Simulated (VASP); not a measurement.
# NaCa3 (Fm-3m) in VASP: single point with PBEsol

Aim: the single point of NaCa3 with PBEsol.

Program: VASP 6.6.1. These are calculated values, not measurements. Logs are shortened: lines on timing, memory, paths and dates and some standing lists are left out, and cuts for length are marked.

**1. The cell of the first run**

Symmetry: Fm-3m, No. 225, cubic system. Conventional cell: a = 8.675 Å, b = 8.675 Å, c = 8.675 Å, α = 90.00°, β = 90.00°, γ = 90.00°. Na (site symmetry m-3m) has 14 Ca at 3.76 to 4.34 Å within 4.9 Å. Within 4.9 Å of Ca (site symmetry -43m) lie 4 Na at 3.76 Å and 10 Ca at 3.76 to 4.34 Å. Within 4.9 Å of Ca (site symmetry m-3m) lie 8 Ca at 3.76 Å and 6 Na at 4.34 Å.

**2. Single point, PBEsol**

File INCAR:

```
SYSTEM = NaCa3
PREC = Accurate ; ENCUT = 520
EDIFF = 1E-7 ; ISMEAR = 1
SIGMA = 0.15 ; LREAL = .False.
LASPH = .True. ; NELM = 100
ALGO = Normal ; ISIF = 2
LWAVE = .False. ; LCHARG = .True.
GGA = PS ; LELF = .True.
LVHAR = .True. ; NBANDS = 26
```

File KPOINTS:

```
regular mesh
0
Gamma
  5 5 5
  0 0 0
```

File POSCAR:

```
NaCa3
1.0
    0.0000000000      4.3373300000      4.3373300000
    4.3373300000      0.0000000000      4.3373300000
    4.3373300000      4.3373300000      0.0000000000
Na Ca
1 3
Direct
    0.0000000000      0.0000000000      0.0000000000
    0.2500000000      0.2500000000      0.2500000000
    0.7500000000      0.7500000000      0.7500000000
    0.5000000000      0.5000000000      0.5000000000
```

Potentials or basis: VASP PAW PBE potentials, release 64 (Na_pv, Ca_sv).

Command:

```sh
$ cat potpaw_PBE.64/Na_pv/POTCAR potpaw_PBE.64/Ca_sv/POTCAR > POTCAR
$ mpirun -np 1 vasp_std > vasp.out
```

OUTCAR:

```text
SYSTEM = NaCa3
   PREC = Accurate
   ENCUT = 520
   EDIFF = 1E-7
   ISMEAR = 1
   LREAL = .False.
   LASPH = .True.
   NELM = 100
   ISIF = 2
   GGA = PS

 ion  position               nearest neighbor table
   1  0.000  0.000  0.000-
   2  0.250  0.250  0.250-
   3  0.750  0.750  0.750-
   4  0.500  0.500  0.500-

  LATTYP: Found a face centered cubic cell.
 ALAT       =     8.6746600000

  Lattice vectors:

 A1 = (   0.0000000000,   4.3373300000,   4.3373300000)
 A2 = (   4.3373300000,   0.0000000000,   4.3373300000)
 A3 = (   4.3373300000,   4.3373300000,   0.0000000000)

Analysis of symmetry for initial positions (statically):
=====================================================================
 Subroutine PRICEL returns:
 Original cell was already a primitive cell.

 Routine SETGRP: Setting up the symmetry group for a
 face centered cubic supercell.

 Subroutine GETGRP returns: Found 48 space group operations
 (whereof 48 operations were pure point group operations)
 out of a pool of 48 trial point group operations.

The static configuration has the point symmetry O_h .

Analysis of symmetry for dynamics (positions and initial velocities):
=====================================================================
 Subroutine PRICEL returns:
 Original cell was already a primitive cell.

 Routine SETGRP: Setting up the symmetry group for a
 face centered cubic supercell.

 Subroutine GETGRP returns: Found 48 space group operations
 (whereof 48 operations were pure point group operations)
 out of a pool of 48 trial point group operations.

The dynamic configuration has the point symmetry O_h .

 Subroutine INISYM returns: Found 48 space group operations
 (whereof 48 operations are pure point group operations),
 and found     1 'primitive' translations

----------------------------------------------------------------------------------------

                                     Primitive cell

  volume of cell :     163.1914

  direct lattice vectors                    reciprocal lattice vectors
     0.000000000  4.337330000  4.337330000    -0.115278293  0.115278293  0.115278293
     4.337330000  0.000000000  4.337330000     0.115278293 -0.115278293  0.115278293
     4.337330000  4.337330000  0.000000000     0.115278293  0.115278293 -0.115278293

  length of vectors
     6.133910910  6.133910910  6.133910910     0.199667861  0.199667861  0.199667861

  position of ions in fractional coordinates (direct lattice)
     0.000000000  0.000000000  0.000000000
     0.250000000  0.250000000  0.250000000
     0.750000000  0.750000000  0.750000000
     0.500000000  0.500000000  0.500000000

  ion indices of the primitive-cell ions
   primitive index   ion index
                 1           1
                 2           2
                 3           3
                 4           4

----------------------------------------------------------------------------------------

 KPOINTS: regular mesh

Automatic generation of k-mesh.
 Grid dimensions read from file:
 generate k-points for:    5    5    5

 Generating k-lattice:

  Cartesian coordinates                     Fractional coordinates (reciprocal lattice)
    -0.023055659  0.023055659  0.023055659     0.200000000  0.000000000  0.000000000
     0.023055659 -0.023055659  0.023055659     0.000000000  0.200000000  0.000000000
     0.023055659  0.023055659 -0.023055659     0.000000000  0.000000000  0.200000000

  Length of vectors
     0.039933572  0.039933572  0.039933572

  Shift w.r.t. Gamma in fractional coordinates (k-lattice)
     0.000000000  0.000000000  0.000000000

 Subroutine IBZKPT returns following result:
 ===========================================

 Found     10 irreducible k-points:

 Following reciprocal coordinates:
            Coordinates               Weight
  0.000000  0.000000  0.000000      1.000000
  0.200000  0.000000  0.000000      8.000000
  0.400000  0.000000  0.000000      8.000000
  0.200000  0.200000  0.000000      6.000000
  0.400000  0.200000  0.000000     24.000000
 -0.400000  0.200000  0.000000     24.000000
 -0.200000  0.200000  0.000000     12.000000
  0.400000  0.400000  0.000000      6.000000
 -0.400000  0.400000  0.000000     12.000000
 -0.400000  0.400000  0.200000     24.000000
   k-points           NKPTS =     10   k-points in BZ     NKDIM =     10   number of bands    NBANDS=     26
   number of dos      NEDOS =    301   number of ions     NIONS =      4
   total plane-waves  NPLWV = 110592
   dimension x,y,z NGX =    48 NGY =   48 NGZ =   48
   dimension x,y,z NGXF=    96 NGYF=   96 NGZF=   96
   ions per type =               1   3
   NGX,Y,Z   is equivalent  to a cutoff of  13.01, 13.01, 13.01 a.u.
   NGXF,Y,Z  is equivalent  to a cutoff of  26.02, 26.02, 26.02 a.u.
 SYSTEM =  NaCa3
   PREC   = accura    normal or accurate (medium, high low for compatibility)
   ISTART =      0    job   : 0-new  1-cont  2-samecut
   ICHARG =      2    charge: 1-file 2-atom 10-const
   ISPIN  =      1    spin polarized calculation?
   LNONCOLLINEAR =      F non collinear calculations
   LSORBIT =      F    spin-orbit coupling
   LASPH  =      T    aspherical Exc in radial PAW
   ENCUT  =  520.0 eV  38.22 Ry    6.18 a.u.  11.41 11.41 11.41*2*pi/ulx,y,z
   NELM   =    100;   NELMIN=  2; NELMDL= -5     # of ELM steps
   EDIFF  = 0.1E-06   stopping-criterion for ELM
   LREAL  =      F    real-space projection
   EDIFFG = 0.1E-05   stopping-criterion for IOM
   NSW    =      0    number of steps for IOM
   IBRION =     -1    ionic relax: 0-MD 1-quasi-New 2-CG
   NFREE  =      0    steps in history (QN), initial steepest desc. (CG)
   ISIF   =      2    stress and relaxation
   ISYM   =      2    0-nonsym 1-usesym 2-fastsym
   POTIM  = 0.5000    time-step for ionic-motion
   TEBEG  =    0.0;   TEEND  =   0.0 temperature during run
   PSTRESS=    0.0 pullay stress
   NELECT =      37.0000    total number of electrons
   NUPDOWN=      -1.0000    fix difference up-down
   EMIN   =  10.00;   EMAX   =-10.00  energy-range for DOS
   EFERMI =   0.00;   METHOD = LEGACY
   ISMEAR =     1;   SIGMA  =   0.15  broadening in eV -4-tet -1-fermi 0-gaus
   EFERMI_NEDOS =   21; number of points for ismear=-14 and -15
   IALGO  =     38    algorithm
   IMIX   =      4    mixing-type and parameters
     AMIX     =   0.40;   BMIX     =  1.00
     AMIX_MAG =   1.60;   BMIX_MAG =  1.00
  volume/ion in A,a.u.               =      40.80       275.32
  Fermi-wavevector in a.u.,A,eV,Ry     =   0.998258  1.886435 13.558473  0.996520
  Thomas-Fermi vector in A             =   2.130470
   LORBIT       =      0    0 simple, 1 ext, 2 COOP (PROOUT), +10 PAW based schemes
   GGA     = PS    functional components
   LHFCALC =     F    Hartree Fock is set to
   AEXX    =    0.0000 exact exchange contribution
   IVDW    =     0    specifies the selected vdW correction
   LEPSILON=     F    determine dielectric tensor
   LRPA    =     F    only Hartree local field effects (RPA)
 non-spin polarized calculation
 Methfessel and Paxton  Order N= 1 SIGMA  =   0.15
  energy-cutoff  :      520.00
  volume of cell :      163.19
 maximum number of plane-waves:      4477
 NGX is ok and might be reduce to    48
   NGX = 23   NGY = 23   NGZ = 23

 number of electron      36.9999994 magnetization

 Free energy of the ion-electron system (eV)
  ---------------------------------------------------
  ext. energy  EPLUGINS =         0.00000000
  ---------------------------------------------------
  free energy    TOTEN  =        -7.43320881 eV

  energy without entropy =       -7.43603596  energy(sigma->0) =       -7.43415120

 E-fermi :   1.6538     XC(G=0):  -7.5402

 val. band max:        1.6250968393   @ k =  -0.4000   0.2000   0.0000
 cond. band min:       1.7207455437   @ k =  -0.4000   0.4000   0.0000
 fundamental gap:      0.0956487044
 Fermi energy:         1.6537559216

 k-point     1 :       0.0000    0.0000    0.0000
  band No.  band energies     occupation
      1     -40.4880      2.00000
      2     -40.4836      2.00000
      3     -40.3913      2.00000
      4     -22.5391      2.00000
      5     -22.5391      2.00000
      6     -22.5391      2.00000
[... 18 lines left out ...]
     25       4.5077     -0.00000
     26       4.5077     -0.00000

 k-point     2 :       0.2000    0.0000    0.0000
  band No.  band energies     occupation
      1     -40.4874      2.00000
      2     -40.4839      2.00000
      3     -40.3916      2.00000
      4     -22.5391      2.00000
      5     -22.5391      2.00000
      6     -22.5391      2.00000
[... 18 lines left out ...]
     25       4.1066     -0.00000
     26       4.2560     -0.00000

 k-point     3 :       0.4000    0.0000    0.0000
  band No.  band energies     occupation
      1     -40.4860      2.00000
      2     -40.4847      2.00000
      3     -40.3922      2.00000
      4     -22.5392      2.00000
      5     -22.5392      2.00000
      6     -22.5391      2.00000
[... 18 lines left out ...]
     25       3.2676     -0.00000
     26       3.7859     -0.00000

 k-point     4 :       0.2000    0.2000    0.0000
  band No.  band energies     occupation
      1     -40.4872      2.00000
      2     -40.4840      2.00000
      3     -40.3918      2.00000
      4     -22.5392      2.00000
      5     -22.5392      2.00000
      6     -22.5390      2.00000
[... 18 lines left out ...]
     25       4.1453     -0.00000
     26       4.1490     -0.00000
[... 90 lines left out ...]
      1     -40.4859      2.00000
      2     -40.4845      2.00000
      3     -40.3925      2.00000
      4     -22.5393      2.00000
      5     -22.5393      2.00000
      6     -22.5389      2.00000
[... 18 lines left out ...]
     25       3.7559     -0.00000
     26       3.7577     -0.00000

 k-point     9 :      -0.4000    0.4000    0.0000
  band No.  band energies     occupation
      1     -40.4855      2.00000
      2     -40.4848      2.00000
      3     -40.3926      2.00000
      4     -22.5393      2.00000
      5     -22.5393      2.00000
      6     -22.5390      2.00000
[... 18 lines left out ...]
     25       3.3055     -0.00000
     26       3.6043     -0.00000

 k-point    10 :      -0.4000    0.4000    0.2000
  band No.  band energies     occupation
      1     -40.4855      2.00000
      2     -40.4849      2.00000
      3     -40.3925      2.00000
      4     -22.5393      2.00000
      5     -22.5392      2.00000
      6     -22.5391      2.00000
[... 18 lines left out ...]
     25       3.4335     -0.00000
     26       3.6519     -0.00000

------------------------ aborting loop because EDIFF is reached ----------------------------------------

  FORCE on cell =-STRESS in cart. coord.  units (eV):
  Direction    XX          YY          ZZ          XY          YZ          ZX
  --------------------------------------------------------------------------------------
  -------------------------------------------------------------------------------------
  Total       -0.3912499     -0.3912499     -0.3912499      0.0000000      0.0000000      0.0000000
  in kB       -3.8412040     -3.8412040     -3.8412040      0.0000000      0.0000000      0.0000000
  external PRESSURE =      -3.8412040 kB  Pullay stress =       0.0000000 kB

 VOLUME and BASIS-vectors are now :
 -----------------------------------------------------------------------------
  energy-cutoff  :      520.00
  volume of cell :      163.19
      direct lattice vectors                 reciprocal lattice vectors
     0.000000000  4.337330000  4.337330000    -0.115278293  0.115278293  0.115278293
     4.337330000  0.000000000  4.337330000     0.115278293 -0.115278293  0.115278293
     4.337330000  4.337330000  0.000000000     0.115278293  0.115278293 -0.115278293

 POSITION                                       TOTAL-FORCE (eV/Angst)
 -----------------------------------------------------------------------------------
      0.00000      0.00000      0.00000         0.000000      0.000000      0.000000
      2.16866      2.16866      2.16866        -0.000000      0.000000      0.000000
      6.50599      6.50599      6.50599        -0.000000     -0.000000     -0.000000
      4.33733      4.33733      4.33733         0.000000      0.000000      0.000000
 -----------------------------------------------------------------------------------
    total drift:                               -0.000000     -0.000000     -0.000000

  FREE ENERGIE OF THE ION-ELECTRON SYSTEM (eV)
  ---------------------------------------------------
  free  energy   TOTEN  =        -7.4332088138 eV

  energy  without entropy=       -7.4360359631  energy(sigma->0) =       -7.43415120
```

It took 2.3 min on 1 thread of Intel Xeon 8259CL, shared host; peak memory 0.32 GiB.

What came out:

```yaml
Free_energy: -7.4332 eV
Pressure: -0.4 GPa
Band_gap_on_the_k_mesh: zero (an odd number of electrons rules out a gap without spin polarisation)
```

Caveat: the PAW data sets were made with another functional, which shifts forces and pressure a little.
